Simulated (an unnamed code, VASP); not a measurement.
**Cross-check of Cr (Chromium) between VASP and the unnamed code**

Wanted: the spread between two codes on one cell, functional and k mesh. The cell comes out of the VASP series on this material, whose earlier steps may have relaxed, scaled or displaced it; both programs get it as it stands.

Main program and level: unnamed code; plane waves, with VASP 6.6.1 beside it; relaxation of cell and atoms at LDA and relaxation of cell and atoms at r2SCAN.

## Step 1: The starting structure

Symmetry: Im-3m, No. 229, cubic system. Conventional cell: a = 2.788 Å, b = 2.788 Å, c = 2.788 Å, α = 90.00°, β = 90.00°, γ = 90.00°. Cr has 8 Cr at 2.41 Å nearest.

## Step 2: unnamed code: relaxation of cell and atoms, LDA

The unnamed code runs on its default PAW (the set named soft_2) files.

The relaxed volume is the usual yardstick between codes: its relative difference is about their pressure difference at one cell divided by the bulk modulus.

Input file input.yaml:

```yaml
crystal:
  lattice:
    - [-1.3938717174, 1.3938717174, 1.3938238111]
    - [1.3938717174, -1.3938717174, 1.3938238111]
    - [2.7876286131, 2.7876286131, -2.7876476222]
  atoms:
    - { symbol: Cr, position: [0.0, 0.0, 0.0], spin: 3.0 }
    - { symbol: Cr, position: [0.0, 0.0, 0.5], spin: -3.0 }
hamiltonian:
  xc: lda
  pseudopotentials: { kind: paw }
magnetization:
  spin_polarized: true
kpoints:
  mp_grid: { grid: [22, 22, 22] }
scf:
  occupations: { method: methfessel_paxton, width: 0.15 }
relax:
  f_tol: 0.01
  max_steps: 60
  cell: { stress_tol: 0.05 }
output:
  forces: true
  stress: true
```

On the command line:

```console
dft run input.yaml --threads 4 --pin off --max-ram 9216MiB --backend cpu --events-out ev --progress --plain --runs-dir out
```

Numbers of over 12 decimals in the logs are rounded to 6 here.

Output:

```text
Engine: dft, x86_64-unknown-linux-gnu
Pseudopotentials: kind: paw
Pseudopotential: Cr, paw, valence charge 14, recommended cutoff 420 eV (normal), Cr.paw
Functional definition: SPW92
  exchange = slater_x
  correlation = pw_c
Crystal: 2 atoms, lattice volume = 21.663 Å³
Basis set: ecut = 420 eV, 415 PW (Γ)
Bands: 21, of which v1, the nominal top of the filled ones, is band 14 counted from 1 (13 counted from 0)
Symmetry: 8 space group operations
Space group: Cmmm (ITA 65), of the structure as read, at distance tolerance 2.8e-5 Å
Magnetic group: BNS 65.490 (UNI 588), of the structure as read, at distance tolerance 2.8e-5 Å
k-points: 1596 of 10648
Non-local potential: Cr, projectors of the file, l = 0: 3, l = 1: 2, l = 2: 3, l = 3: 1
PAW form: soft (Blöchl's): semilocal exchange-correlation on the pseudo side does not see the compensation charge
PAW frozen core: Cr, regenerated for the run's functional, and the local potential with it (the file was generated under x = pbe(κ = 0.804, μ = 0.219515), c = pbe(β = 0.066725))
PAW one-centre angular grid: Cr, 590 points (default); XC on 64 Gauss nodes
Initial density: superposition of atomic densities (chi_scale 0.1, normalization cell)
Starting moments: Σ|m| = 6 μB on 2 of 2 sites
Starting magnetic order: antiferromagnet; a translation exchanges its spin sublattices: spin-degenerate at every k-point
Initial wavefunctions: pseudopotential atomic-orbital guess
Functional: x = slater, c = lda
SCF iter   1: F=—  HF=-6648.433931 eV  |F-HF|=—  |Δ(HF+E_count)|=         —  Δρ=1.51e-1 (↑1.51e-1 ↓1.51e-1)  dr2=9.14e0  dr2_m=1.89e0  M=0.000 μB ∫|m|=3.285 μB  β_m=0.30  ethr=3.10e-3  ⟨swp⟩=4.1  Hψ=118357  notcnv=0
Mixer restart at iter 1: flushing history
preconditioner: auto → none  [metal: Δε(μ)=0.002 eV  Ē_g=7.991 eV  σ=0.150 eV  W_gap=0.01  n_scr=6 (ndim 8)  ℏωp=27.6 eV  f_vac=0.000  D(μ)=1.15/eV (n_scr^D=6)  sad-step TF]
SCF iter   2: F=—  HF=-6645.665306 eV  |F-HF|=—  |Δ(HF+E_count)|=    2.77e0  Δρ=9.30e-2 (↑9.30e-2 ↓9.30e-2)  dr2=3.00e0  dr2_m=8.99e-1  M=0.000 μB ∫|m|=3.209 μB  β_m=0.50  ethr=3.10e-3  ⟨swp⟩=2.3  Hψ=73597  notcnv=0  defer=2027
SCF iter   3: F=—  HF=-6645.183878 eV  |F-HF|=—  |Δ(HF+E_count)|=   4.81e-1  Δρ=4.01e-2 (↑4.01e-2 ↓4.01e-2)  dr2=4.72e-2  dr2_m=2.97e-1  M=0.000 μB ∫|m|=2.628 μB  β_m=0.75  ethr=3.10e-3  ⟨swp⟩=2.5  Hψ=62530  notcnv=0  defer=2027
SCF iter   4: F=—  HF=-6646.489188 eV  |F-HF|=—  |Δ(HF+E_count)|=         —  Δρ=1.01e-1 (↑1.01e-1 ↓1.01e-1)  dr2=1.14e-1  dr2_m=1.97e0  M=0.000 μB ∫|m|=0.420 μB  β_m=0.75  ethr=1.69e-4  ⟨swp⟩=2.0  Hψ=74518  notcnv=0  defer=2060
Mixer restart at iter 4: flushing history
SCF iter   5: F=—  HF=-6646.243128 eV  |F-HF|=—  |Δ(HF+E_count)|=   2.46e-1  Δρ=3.89e-2 (↑3.89e-2 ↓3.89e-2)  dr2=2.01e-1  dr2_m=2.32e-1  M=0.000 μB ∫|m|=0.231 μB  β_m=0.88  ethr=1.69e-4  ⟨swp⟩=2.5  Hψ=66656  notcnv=0  defer=2064
SCF iter   6: F=—  HF=-6646.570699 eV  |F-HF|=—  |Δ(HF+E_count)|=   3.28e-1  Δρ=4.29e-2 (↑4.29e-2 ↓4.29e-2)  dr2=1.03e0  dr2_m=1.86e-2  M=0.000 μB ∫|m|=0.039 μB  β_m=0.63  ethr=1.69e-4  ⟨swp⟩=2.2  Hψ=78090  notcnv=0  defer=1966
SCF iter   7: F=—  HF=-6646.140668 eV  |F-HF|=—  |Δ(HF+E_count)|=   4.30e-1  Δρ=2.66e-3 (↑2.66e-3 ↓2.66e-3)  dr2=6.18e-5  dr2_m=1.38e-3  M=0.000 μB ∫|m|=0.023 μB  β_m=0.82  ethr=1.69e-4  ⟨swp⟩=2.7  Hψ=73780  notcnv=0  defer=2025
SCF iter   8: F=—  HF=-6646.140259 eV  |F-HF|=—  |Δ(HF+E_count)|=   4.10e-4  Δρ=2.28e-4 (↑2.28e-4 ↓2.28e-4)  dr2=1.25e-6  dr2_m=9.45e-6  M=0.000 μB ∫|m|=0.003 μB  β_m=0.91  ethr=2.21e-7  ⟨swp⟩=2.0  Hψ=61288  notcnv=0  defer=2021
SCF iter   9: F=—  HF=-6646.140258 eV  |F-HF|=—  |Δ(HF+E_count)|=   4.59e-7  Δρ=4.51e-5 (↑4.51e-5 ↓4.51e-5)  dr2=2.47e-7  dr2_m=2.97e-7  M=0.000 μB ∫|m|=0.000 μB  β_m=0.83  ethr=4.48e-9  ⟨swp⟩=2.0  Hψ=56217  notcnv=0  defer=2021
SCF iter  10: F=—  HF=-6646.132045 eV  |F-HF|=—  |Δ(HF+E_count)|=         —  Δρ=1.10e-4 (↑1.10e-4 ↓1.10e-4)  dr2=4.88e-6  dr2_m=4.71e-9  M=0.000 μB ∫|m|=0.000 μB  β_m=0.83  ethr=8.82e-10  ⟨swp⟩=1.6  Hψ=36535  notcnv=0  defer=2021
Mixer restart at iter 10: flushing history
iteration 10: the input's own smearing fills from here on; a Gaussian of 0.15 eV has filled iterations ahead of it
SCF iter  11: F=—  HF=-6646.132045 eV  |F-HF|=—  |Δ(HF+E_count)|=   2.30e-7  S|Δr|=    0.00e0  Δρ=1.01e-4 (↑1.01e-4 ↓1.01e-4)  dr2=6.06e-6  dr2_m=1.96e-9  M=0.000 μB ∫|m|=0.000 μB  β_m=0.65  ethr=8.82e-10  ⟨swp⟩=3.0  Hψ=62524  notcnv=0  defer=2021
SCF iter  12: F=—  HF=-6646.132043 eV  |F-HF|=—  |Δ(HF+E_count)|=   1.97e-6  S|Δr|=    0.00e0  Δρ=2.02e-5 (↑2.02e-5 ↓2.02e-5)  dr2=2.06e-7  dr2_m=1.55e-9  M=0.000 μB ∫|m|=0.000 μB  β_m=0.61  ethr=8.82e-10  ⟨swp⟩=3.0  Hψ=59701  notcnv=0  defer=2021
SCF iter  13: F=—  HF=-6646.132043 eV  |F-HF|=—  |Δ(HF+E_count)|=   6.37e-8  S|Δr|=    0.00e0  Δρ=4.15e-6 (↑4.15e-6 ↓4.15e-6)  dr2=5.04e-9  dr2_m=8.29e-10  M=0.000 μB ∫|m|=0.000 μB  β_m=0.66  ethr=3.57e-10  ⟨swp⟩=3.6  Hψ=87327  notcnv=0
SCF iter  14: F=—  HF=-6646.132043 eV  |F-HF|=—  |Δ(HF+E_count)|=   1.46e-9  S|Δr|=    0.00e0  Δρ=1.41e-6 (↑1.41e-6 ↓1.41e-6)  dr2=3.73e-11  dr2_m=3.75e-10  M=0.000 μB ∫|m|=0.000 μB  β_m=0.83  ethr=1.80e-11  ⟨swp⟩=3.0  Hψ=68581  notcnv=0
SCF iter  15: F=-6646.132043 eV  HF=-6646.132043 eV  |F-HF|=0.00e0  |Δ(HF+E_count)|=  1.91e-10  S|Δr|=    0.00e0  Δρ=1.29e-7 (↑1.29e-7 ↓1.29e-7)  dr2=7.89e-13  dr2_m=2.97e-12  M=0.000 μB ∫|m|=0.000 μB  ethr=1.00e-12  ⟨swp⟩=2.0  Hψ=58615  notcnv=0
WARN: the starting moments were not kept: the SCF closed with an absolute magnetisation of 2.9e-6 μB, where they sum to 6 μB in size (2 sites). That is at most 0.1 of that sum. Measured as dr2_m measures the in/out step, that magnetisation stands 5.0e-12 eV from none, at or under the dr2_threshold of 1.0e-7 eV: it is no larger than a step whose dr2_m would equal this threshold. The system may hold no moment; this SCF [...]
SCF 1 converged in 15 iterations: F = -6646.132043 eV  dr2 = 7.89e-13
  greatest PAW one-centre occupation: 1.000 electrons in one spin orbital (limit 2), on the Cr atom at site 1 (counted from 0), in its partial waves of l = 0
relax step   1: F+E_penalty+E_count = -6646.13204293 eV  Δ(F+E_penalty+E_count) = +0.000e0 eV  max|allowed force component| = 0.000e0 eV/Å  Δτ_max = 0.0000 Å  P = +0.234 GPa  Ω = 21.663 Å³  (15 SCF iters, dr2 threshold 1.00e-7 eV, accepted)
[...]
relax step   2: F+E_penalty+E_count = -6646.13204233 eV  Δ(F+E_penalty+E_count) = +5.941e-7 eV  max|allowed force component| = 0.000e0 eV/Å  Δτ_max = 0.0000 Å  P = +0.056 GPa  Ω = 21.676 Å³  energy of the carried Pulay correction = -1.219e-5 eV  (6 SCF iters, dr2 threshold 1.64e-7 eV, accepted)
[...]
relax step   3: F+E_penalty+E_count = -6646.13203924 eV  Δ(F+E_penalty+E_count) = +3.096e-6 eV  max|allowed force component| = 0.000e0 eV/Å  Δτ_max = 0.0000 Å  P = -0.001 GPa  Ω = 21.680 Å³  energy of the carried Pulay correction = -1.610e-5 eV  (6 SCF iters, dr2 threshold 1.31e-8 eV, accepted)
[...]
relax step   4: F+E_penalty+E_count = -6646.13205344 eV  Δ(F+E_penalty+E_count) = -1.421e-5 eV  max|allowed force component| = 0.000e0 eV/Å  Δτ_max = 0.0000 Å  P = +0.001 GPa  Ω = 21.680 Å³  stress off target by 1.01e-2 GPa  SCF on the basis re-selected at this cell (its energy is not comparable with the rows above)  (4 SCF iters)
basis re-selected at this cell: Δ(F+E_penalty+E_count) = -1.421e-5 eV, ΔP = +0.002 GPa vs the last step (what re-selecting the basis moved, of the pressure what is left beyond the Pulay correction that the steps carried, after the strain that the cell walked since its last selection, with what the two solves' SCF thresholds leave and, on support functions, any second-order correction that the steps lacked; it is no measure of the basis error at this ecutwfc). This SCF's stress stands 1.01e-2 GPa from its target on what of the cell is left free (relax.cell.stress_tol is 5.00e-2 GPa) and its largest allowed force component is 0.00e0 eV/Å (relax.f_tol is 1.00e-2 eV/Å): [rest of the remark cut]
SCF converged after 4 iterations
Stability not checked: this state was not tested for a lower state beside it, because cold or Methfessel-Paxton smearing, or corrected tetrahedra, fill the levels in a way that the test cannot read (fill_not_monotonic; see scf.lower_state_search)
Magnetization: 0.0000 μB (14.0000 up, 14.0000 down)
Absolute magnetization: 0.0000 μB (∫|ρ↑−ρ↓|)
Spin contamination: 0.0000 ħ² per cell (⟨S²⟩ above its minimum at these occupations)
Per-site moments (μB) at R_I (Å): [(2.5895707370901656e-7, 0.996055), (-2.5895707370901656e-7, 0.996055)]
Free energy (F): -6646.132053 eV
Harris-Foulkes:  -6646.132053 eV  (|F-HF|=1.82e-12)
Internal energy: -6646.130937 eV  (E = F + TS)
E sigma→0 (E₀):  -6646.131774 eV
Entropy (-TS):   -0.001117 eV (-0.558 meV/atom)
Fermi energy:    20.576436 eV
--- Per-component energies (eV) ---
  E_band       = -253.061388
  E_kinetic    = 691.200844
  E_local      = -2248.022590  (includes V_loc(G=0)·N_el)
  E_nonlocal   = 167.305524
  E_hartree    = 988.519446
  E_xc         = -279.902526
  E_vxc        = -359.100231  (∫ρ·V_xc dr)
  E_paw        = -2282.431709  (= ΣΔE_a)
  E_vpaw       = -481.484460  (= ΣTr[D̂ρ^β])
  E_aug_tail   = 0.000631  (compensation charges beyond the density's cutoff)
  E_ewald      = -3683.530807
  E_core_change = 0.730249  (= ΣΔE_core)
  E_smearing   = -0.001117  (= −TS)
  E_closure    = -0.000000  (closes the sum)
  Σ components = -6646.132053   (vs F -6646.132053, Δ=0.00e0)
--- Forces (eV/Å), atoms counted from 1 ---
  atom   1  Cr    -0.00000000    -0.00000000     0.00000000
  atom   2  Cr     0.00000000     0.00000000     0.00000000
  max |Σ_I F_I| component: 4.42e-29 eV/Å
--- Stress (GPa, compression-positive) ---
        0.000882      -0.009183      -0.000000
       -0.009183       0.000882       0.000000
        0.000000       0.000000       0.001580
  P = ⅓ Tr σ = 0.0011 GPa (0.011 kbar)
--- Relaxed structure (3 steps of the walk, 3 accepted, 1 SCFs on fresh bases) ---
  F+E_penalty+E_count = -6646.13205344 eV   max|allowed force component| = 0.000e0 eV/Å   (the final SCF, on the basis selected at the relaxed cell)
  cell:  # Å, volume = 21.6801 Å³
    - [-1.394318, 1.394318, 1.394186]
    - [1.394318, -1.394318, 1.394186]
    - [2.788162, 2.788162, -2.788371]
  atoms:
    - { symbol: Cr, position: [0.0, 0.0, 0.0] }
    - { symbol: Cr, position: [0.0, 0.0, 0.5] }
```

Elapsed: 19 s, on 4 threads of AMD EPYC 9B45 (Zen 5), shared host; peak memory 1.3 GiB.

(Part 1 of 2 ends here.)

[Lines on the potential files, build, host, timing and source positions are cut from VASP's logs without a mark.]

[Logs are printed without paths, hosts, clocks, repeated set-up lines and the standing remarks that a program may print on its own settings, such as how far it seeks lower states.]

[Hosts, paths, dates, database ids (printed as entryN), source tags and the programs' standing remarks are cut or masked in the printed files.]
